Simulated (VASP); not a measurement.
# Li32O15 (a cell with a defect) in VASP: electric field gradients with HSE06

Aim: the electric field gradients of Li32O15 (a cell with a defect) with HSE06.

All numbers are computed with VASP 6.6.1; they aren't measurements. Logs are shortened: lines on timing, memory, paths and dates and some standing lists are left out, and cuts for length are marked.

## 1. The cell of the first run

The cell holds a defect, 47 atoms: a = 8.013 Å, b = 8.013 Å, c = 8.013 Å, α = 109.47°, β = 109.47°, γ = 109.47°.

## 2. Electric field gradients, HSE06, collinear spin

Input file POSCAR:

```
Li32O15
1.0
   -4.6262097392      4.6262097392      4.6262097392
    4.6262097392     -4.6262097392      4.6262097392
    4.6262097392      4.6262097392     -4.6262097392
Li O
32 15
Direct
   -0.0021649553     -0.0040949662      0.2494052756
   -0.0022599170      0.2490017847     -0.0043811391
    0.0014719257      0.4979458250      0.7509923875
    0.0010615082      0.7505720054      0.4975025732
    0.2267101416     -0.0238412437     -0.0234356800
    0.2463063636      0.2489727198      0.7472453991
    0.2509645592      0.5019774731      0.5025099474
    0.2461419698      0.7474626787      0.2487026561
    0.4999748672     -0.0039130864      0.7476554392
    0.4992615723      0.2489912756      0.5217283756
    0.4993953324      0.5219259208      0.2489949957
    0.4994971098      0.7475340659     -0.0041285353
    0.7524681487      0.0004948104      0.5026067459
    0.7724604674      0.2492644883      0.2490183677
    0.7527042011      0.5023449999      0.0010607163
    0.7479450551      0.7508888855      0.7506069164
   -0.0016935984      0.0010256872      0.7477481737
    0.0006010257      0.2488738660      0.5025311753
    0.0013143289      0.5025438093      0.2491633293
   -0.0024980654      0.7474984120      0.0007993534
    0.2462163972     -0.0045177105      0.4973764142
    0.2265454240      0.2488981592      0.2490442822
    0.2462757958      0.4971583398     -0.0044517438
    0.2515303955      0.7478389254      0.7475568739
    0.4997491830     -0.0232767119      0.2492243970
    0.4993446279      0.2489325587     -0.0235211257
    0.4996851898      0.5026434978      0.7509012228
    0.4989663230      0.7501779672      0.5023591134
    0.7478919413     -0.0043576605     -0.0041522750
    0.7530222595      0.2495814286      0.7507257473
    0.7718699831      0.5215014898      0.5215902195
    0.7528276246      0.7507472326      0.2492890722
    0.0001655667     -0.0006574992     -0.0005455891
   -0.0004712497      0.2490856701      0.7490803963
   -0.0013600364      0.4987064920      0.4987082928
   -0.0005018453      0.7491218932      0.2492342155
    0.2498960964     -0.0005057849      0.7499711756
    0.2497569659      0.2490461941      0.4987473952
    0.2497822621      0.4986193070      0.2490486090
    0.2499857020      0.7498628732     -0.0004543439
    0.4995339666     -0.0004961495      0.4987674578
    0.4994964591      0.4986742625     -0.0005041409
    0.4993870400      0.7489937683      0.7490532204
    0.7490665933     -0.0005869754      0.2490751017
    0.7491855608      0.2492134598     -0.0004944713
    0.7491262547      0.4988112005      0.7483776703
    0.7491207837      0.7483421617      0.4987879070
```

Input file INCAR.step1:

```
PREC = Accurate ; ENCUT = 520
ISMEAR = 0 ; SIGMA = 0.01
LREAL = Auto ; LASPH = True
NELM = 150 ; ALGO = Normal
ISIF = 2 ; LWAVE = True
LCHARG = False ; ISPIN = 2
MAGMOM = 0 0 0 0 0.01 0 0 0 0 0.01 0.01 0 0 0.01 0 0 0 0 0 0 0 0.01 0 0 0.01 0.01 0 0 0 0 0.01 0 0 0 0 0 0 0 0 0 0 0 0 0 0 0 0 ; LORBIT = 11
NUPDOWN = 1.0 ; GGA = PE
EDIFF = 1E-5 ; NELECT = 185.0
NBANDS = 126 ; LUSENCCL = False
```

Input file INCAR.step2:

```
PREC = Accurate ; ENCUT = 520
EDIFF = 1E-8 ; ISMEAR = 0
SIGMA = 0.01 ; LREAL = Auto
LASPH = True ; NELM = 150
ALGO = Normal ; ISIF = 2
LWAVE = False ; LCHARG = False
ISPIN = 2 ; MAGMOM = 0 0 0 0 0.01 0 0 0 0 0.01 0.01 0 0 0.01 0 0 0 0 0 0 0 0.01 0 0 0.01 0.01 0 0 0 0 0.01 0 0 0 0 0 0 0 0 0 0 0 0 0 0 0 0
LORBIT = 11 ; NUPDOWN = 1.0
GGA = PE ; LHFCALC = True
HFSCREEN = 0.2079 ; PRECFOCK = Fast
LEFG = True ; ISTART = 1
NELECT = 185.0 ; NBANDS = 126
LUSENCCL = False
```

Input file KPOINTS:

```
Automatic mesh
0
Gamma
  1 1 1
```

Potentials or basis: VASP PAW PBE potentials, release 64 (Li_sv, O).

Run with:

```console
$ cat potpaw_PBE.64/Li_sv/POTCAR potpaw_PBE.64/O/POTCAR > POTCAR
$ cp INCAR.step1 INCAR
$ mpirun -np 1 vasp_std > vasp.out
$ cp INCAR.step2 INCAR
$ mpirun -np 1 vasp_std > vasp.out
```

OUTCAR:

```text
PREC = Accurate
   ENCUT = 520
   EDIFF = 1E-8
   ISMEAR = 0
   LREAL = Auto
   LASPH = True
   NELM = 150
   ISIF = 2
   ISPIN = 2
   LORBIT = 11
   NUPDOWN = 1.0
   GGA = PE
   LHFCALC = True
   HFSCREEN = 0.2079
   PRECFOCK = Fast
   ISTART = 1
   NELECT = 185.0

 ion  position               nearest neighbor table
   1  0.998  0.996  0.249-  36 1.98  44 2.00  38 2.02  33 2.02  22 2.24  32 2.27  20 2.30  21 2.30
                            29 2.33  18 2.33
   2  0.998  0.249  0.996-  34 1.98  45 2.00  39 2.02  33 2.02  22 2.24  30 2.27  17 2.30  23 2.30
                            29 2.33  19 2.33
   3  0.001  0.498  0.751-  34 1.98  40 2.00  35 2.02  46 2.02  31 2.24  23 2.27  30 2.30  18 2.30
                            20 2.33  24 2.33
   4  0.001  0.751  0.498-  36 1.98  37 2.00  35 2.02  47 2.02  31 2.24  21 2.27  19 2.30  32 2.30
                            24 2.33  17 2.33
   5  0.227  0.976  0.977-  40 1.94  33 1.95  37 1.95  20 2.24  17 2.24  24 2.24  25 2.52  22 2.52
                            26 2.52
   6  0.246  0.249  0.747-  34 1.98  38 2.00  37 2.02  42 2.02  26 2.24  18 2.27  17 2.30  23 2.30
                            21 2.33  27 2.33
   7  0.251  0.502  0.503-  43 1.98  35 2.00  38 2.01  39 2.02  22 2.24  24 2.27  28 2.30  27 2.30
                            18 2.33  19 2.33
   8  0.246  0.747  0.249-  36 1.98  39 2.00  40 2.01  41 2.02  25 2.24  19 2.27  20 2.30  21 2.30
                            23 2.33  28 2.33
   9  0.500  0.996  0.748-  43 1.98  41 2.00  45 2.01  37 2.02  26 2.24  28 2.27  29 2.30  24 2.30
[... 73 lines left out ...]
  46  0.749  0.499  0.748-  31 1.95  10 1.95  20 2.00  15 2.01  30 2.01  27 2.02  16 2.02   3 2.02

  47  0.749  0.748  0.499-  31 1.95  11 1.95  13 2.00  17 2.01  16 2.01  32 2.02   4 2.02  28 2.02

  LATTYP: Found a body centered cubic cell.
 ALAT       =     9.2524194784

  Lattice vectors:

 A1 = (  -4.6262097392,   4.6262097392,   4.6262097392)
 A2 = (   4.6262097392,  -4.6262097392,   4.6262097392)
 A3 = (   4.6262097392,   4.6262097392,  -4.6262097392)

Analysis of symmetry for initial positions (statically):
=====================================================================
 Subroutine PRICEL returns:
 Original cell was already a primitive cell.

 Routine SETGRP: Setting up the symmetry group for a
 body centered cubic supercell.

 Subroutine GETGRP returns: Found  1 space group operations
 (whereof  1 operations were pure point group operations)
[... 498 lines left out ...]

 POSITION                                       TOTAL-FORCE (eV/Angst)
 -----------------------------------------------------------------------------------
      1.14487      1.16273      8.06966        -0.007565      0.008008     -0.004022
      1.14212      8.06976      1.16175        -0.000219     -0.004528      0.005024
      5.77104      1.17746     -1.16384        -0.009017      0.003695     -0.007755
      5.76894     -1.16584      1.17566        -0.003528     -0.007873      0.004426
      7.98490      1.05068      1.04693        -0.020564     -0.021388     -0.011476
      3.46925      3.44458     -1.16565         0.004688     -0.009122     -0.006472
[... 39 lines left out ...]
      2.30414      4.62016      2.31107         0.001775      0.000799     -0.003497
      2.30390      2.31110      4.62008        -0.000093     -0.003187     -0.003843
 -----------------------------------------------------------------------------------
    total drift:                               -0.025191     -0.012719     -0.011406

  FREE ENERGIE OF THE ION-ELECTRON SYSTEM (eV)
  ---------------------------------------------------
  free  energy   TOTEN  =      -257.6263609220 eV

  energy  without entropy=     -257.6263609220  energy(sigma->0) =     -257.62636092

 Electric field gradients (V/A^2)
---------------------------------------------------------------------
 ion       V_xx      V_yy      V_zz      V_xy      V_xz      V_yz
---------------------------------------------------------------------
   1      -0.126    -0.128     0.254     0.142     0.010    -0.022
   2      -0.122     0.248    -0.126     0.012     0.143    -0.010
   3      -0.122     0.240    -0.118    -0.031    -0.140    -0.020
   4      -0.123    -0.119     0.242    -0.133    -0.019    -0.006
   5      -0.002    -0.002     0.004     1.217     1.200     1.208
   6      -0.122     0.242    -0.121    -0.018     0.142     0.026
[... 39 lines left out ...]
  46       0.255     0.262    -0.517     2.772    -0.050     0.046
  47       0.250    -0.493     0.243     0.001     2.721     0.167
---------------------------------------------------------------------

 Electric field gradients after diagonalization (V/A^2)
 (convention: |V_zz| > |V_xx| > |V_yy|)
----------------------------------------------------------------------
 ion       V_xx      V_yy      V_zz     asymmetry (V_yy - V_xx)/ V_zz
----------------------------------------------------------------------
   1       0.255     0.015    -0.270       0.888
   2       0.248     0.019    -0.268       0.855
   3       0.243     0.020    -0.263       0.850
   4       0.243     0.012    -0.255       0.906
   5      -1.219    -1.197     2.416       0.009
   6       0.245     0.020    -0.265       0.848
[... 39 lines left out ...]
  46      -2.515    -0.515     3.030       0.660
  47      -2.481    -0.490     2.971       0.670
----------------------------------------------------------------------

           NMR quadrupolar parameters

 Cq : quadrupolar parameter    Cq=e*Q*V_zz/h
 eta: asymmetry parameters     (V_yy - V_xx)/ V_zz
 Q  : nuclear electric quadrupole moment in mb (millibarn)
----------------------------------------------------------------------
 ion       Cq(MHz)       eta       Q (mb)
----------------------------------------------------------------------
   1      -0.001       0.888       1.000
   2      -0.001       0.855       1.000
   3      -0.001       0.850       1.000
   4      -0.001       0.906       1.000
   5       0.006       0.009       1.000
   6      -0.001       0.848       1.000
[... 39 lines left out ...]
  46       0.007       0.660       1.000
  47       0.007       0.670       1.000
----------------------------------------------------------------------

 total charge

# of ion       s       p       d       tot
------------------------------------------
    1        2.032   0.088   0.000   2.120
    2        2.032   0.088   0.000   2.120
    3        2.032   0.088   0.000   2.120
    4        2.032   0.088   0.000   2.120
    5        2.034   0.092   0.000   2.126
    6        2.032   0.088   0.000   2.120
[... 39 lines left out ...]
   46        1.538   3.520   0.000   5.058
   47        1.538   3.520   0.000   5.058
--------------------------------------------------
tot         88.112  55.693   0.000 143.804

 magnetization (x)

# of ion       s       p       d       tot
------------------------------------------
    1        0.000   0.000   0.000   0.000
    2        0.000   0.000   0.000   0.000
    3        0.000   0.000   0.000   0.000
    4        0.000   0.000   0.000   0.000
    5        0.003   0.009   0.000   0.012
    6        0.000   0.000   0.000   0.000
[... 39 lines left out ...]
   46        0.001   0.003   0.000   0.003
   47        0.001   0.003   0.000   0.003
--------------------------------------------------
tot          0.041   0.107   0.000   0.148
```

It took 5 min on 1 × NVIDIA H100 80GB with 1 thread of AMD EPYC 7R13 (Zen 3), shared host; peak memory 1.5 GiB.

Results:

```
Free energy                                           : -257.6264 eV
Largest force                                         : 0.039 eV/Å
Net moment                                            : 1.00 μB per cell
Largest electric field gradient by atom               : Li -0.3, +2.4 (each value once); O +2.9, -1.8, +3.0 (each value once) V/Å²
Valence electrons inside the program's atomic spheres : Li 2.12, 2.13 (each value once); O 5.06, 5.07 (each value once)
```

Forces in eV/Å, atoms in the order of the input:
```
Li  -0.008  0.008 -0.004
Li   0.000 -0.005  0.005
Li  -0.009  0.004 -0.008
Li  -0.004 -0.008  0.004
Li  -0.021 -0.021 -0.011
Li   0.005 -0.009 -0.006
Li   0.008 -0.001  0.005
Li   0.003 -0.001 -0.008
Li  -0.005  0.000 -0.005
Li   0.024  0.022 -0.016
Li   0.022 -0.011  0.014
Li  -0.005 -0.003  0.002
Li   0.002  0.008  0.007
Li  -0.019  0.019  0.012
Li   0.000  0.003  0.010
Li   0.002 -0.006 -0.008
Li   0.000 -0.012  0.002
Li   0.001  0.008 -0.001
Li   0.003 -0.004  0.007
Li   0.000  0.008 -0.008
Li  -0.001 -0.004 -0.006
Li   0.021 -0.019 -0.011
Li   0.002 -0.007 -0.008
Li  -0.008  0.002 -0.002
Li  -0.021  0.019 -0.021
Li  -0.019 -0.018  0.021
Li   0.000 -0.003  0.003
Li   0.004  0.000  0.004
Li  -0.002 -0.006 -0.005
Li  -0.008  0.006  0.002
Li   0.024  0.022  0.022
Li  -0.005  0.004  0.008
O    0.005 -0.001  0.001
O    0.005  0.000 -0.001
O   -0.001  0.004  0.001
O   -0.003 -0.003  0.002
O   -0.004  0.002  0.003
O   -0.001  0.001 -0.002
O    0.000  0.000 -0.001
O    0.005 -0.002 -0.002
O    0.000 -0.001 -0.003
O    0.001 -0.001  0.003
O    0.004  0.005  0.007
O    0.002  0.002  0.003
O   -0.005  0.001 -0.002
O    0.002  0.001 -0.003
O    0.000 -0.003 -0.004
```

Electric field gradients, principal values (V/Å²):
| atom | least | middle | greatest (by size) |
| --- | --- | --- | --- |
| 1 Li | 0.015 | 0.255 | -0.270 |
| 2 Li | 0.019 | 0.248 | -0.268 |
| 3 Li | 0.020 | 0.243 | -0.263 |
| 4 Li | 0.012 | 0.243 | -0.255 |
| 5 Li | -1.197 | -1.219 | 2.416 |
| 6 Li | 0.020 | 0.245 | -0.265 |
| 7 Li | 0.016 | 0.249 | -0.265 |
| 8 Li | 0.005 | 0.248 | -0.253 |
| 9 Li | 0.018 | 0.250 | -0.268 |
| 10 Li | -1.211 | -1.217 | 2.428 |
| 11 Li | -1.216 | -1.217 | 2.433 |
| 12 Li | 0.012 | 0.248 | -0.260 |
| 13 Li | 0.017 | 0.249 | -0.267 |
| 14 Li | -1.204 | -1.232 | 2.436 |
| 15 Li | 0.005 | 0.248 | -0.253 |
| 16 Li | 0.014 | 0.248 | -0.262 |
| 17 Li | 0.011 | 0.243 | -0.254 |
| 18 Li | 0.012 | 0.245 | -0.258 |
| 19 Li | 0.018 | 0.254 | -0.272 |
| 20 Li | 0.024 | 0.253 | -0.277 |
| 21 Li | 0.015 | 0.250 | -0.265 |
| 22 Li | -1.205 | -1.226 | 2.431 |
| 23 Li | 0.008 | 0.255 | -0.262 |
| 24 Li | 0.018 | 0.244 | -0.262 |
| 25 Li | -1.208 | -1.215 | 2.423 |
| 26 Li | -1.197 | -1.228 | 2.425 |
| 27 Li | 0.019 | 0.251 | -0.270 |
| 28 Li | 0.011 | 0.251 | -0.262 |
| 29 Li | 0.022 | 0.250 | -0.272 |
| 30 Li | 0.007 | 0.250 | -0.256 |
| 31 Li | -1.215 | -1.216 | 2.430 |
| 32 Li | 0.008 | 0.254 | -0.262 |
| 33 O | -0.508 | -2.350 | 2.858 |
| 34 O | 0.796 | 0.984 | -1.780 |
| 35 O | -0.492 | -2.485 | 2.977 |
| 36 O | 0.865 | 0.939 | -1.804 |
| 37 O | -0.500 | -2.488 | 2.988 |
| 38 O | -0.474 | -2.449 | 2.923 |
| 39 O | -0.483 | -2.426 | 2.909 |
| 40 O | -0.523 | -2.368 | 2.890 |
| 41 O | -0.521 | -2.512 | 3.033 |
| 42 O | -0.501 | -2.491 | 2.991 |
| 43 O | 0.848 | 0.950 | -1.798 |
| 44 O | -0.495 | -2.423 | 2.919 |
| 45 O | -0.517 | -2.450 | 2.966 |
| 46 O | -0.515 | -2.515 | 3.030 |
| 47 O | -0.490 | -2.481 | 2.971 |

Caveat: the k points lie up to 0.96 Å⁻¹ apart, too coarse for converged energies, forces and pressures; the cell carries a net charge on a neutralising background, which shifts energy and pressure; without QUAD_EFG the Cq values of the log hold for a quadrupole moment of 1 mb, not for the nuclei; the PAW data sets were made with another functional, which shifts forces and pressure a little; the total moment is fixed, so each spin has its own Fermi level and the state may be an excited one.
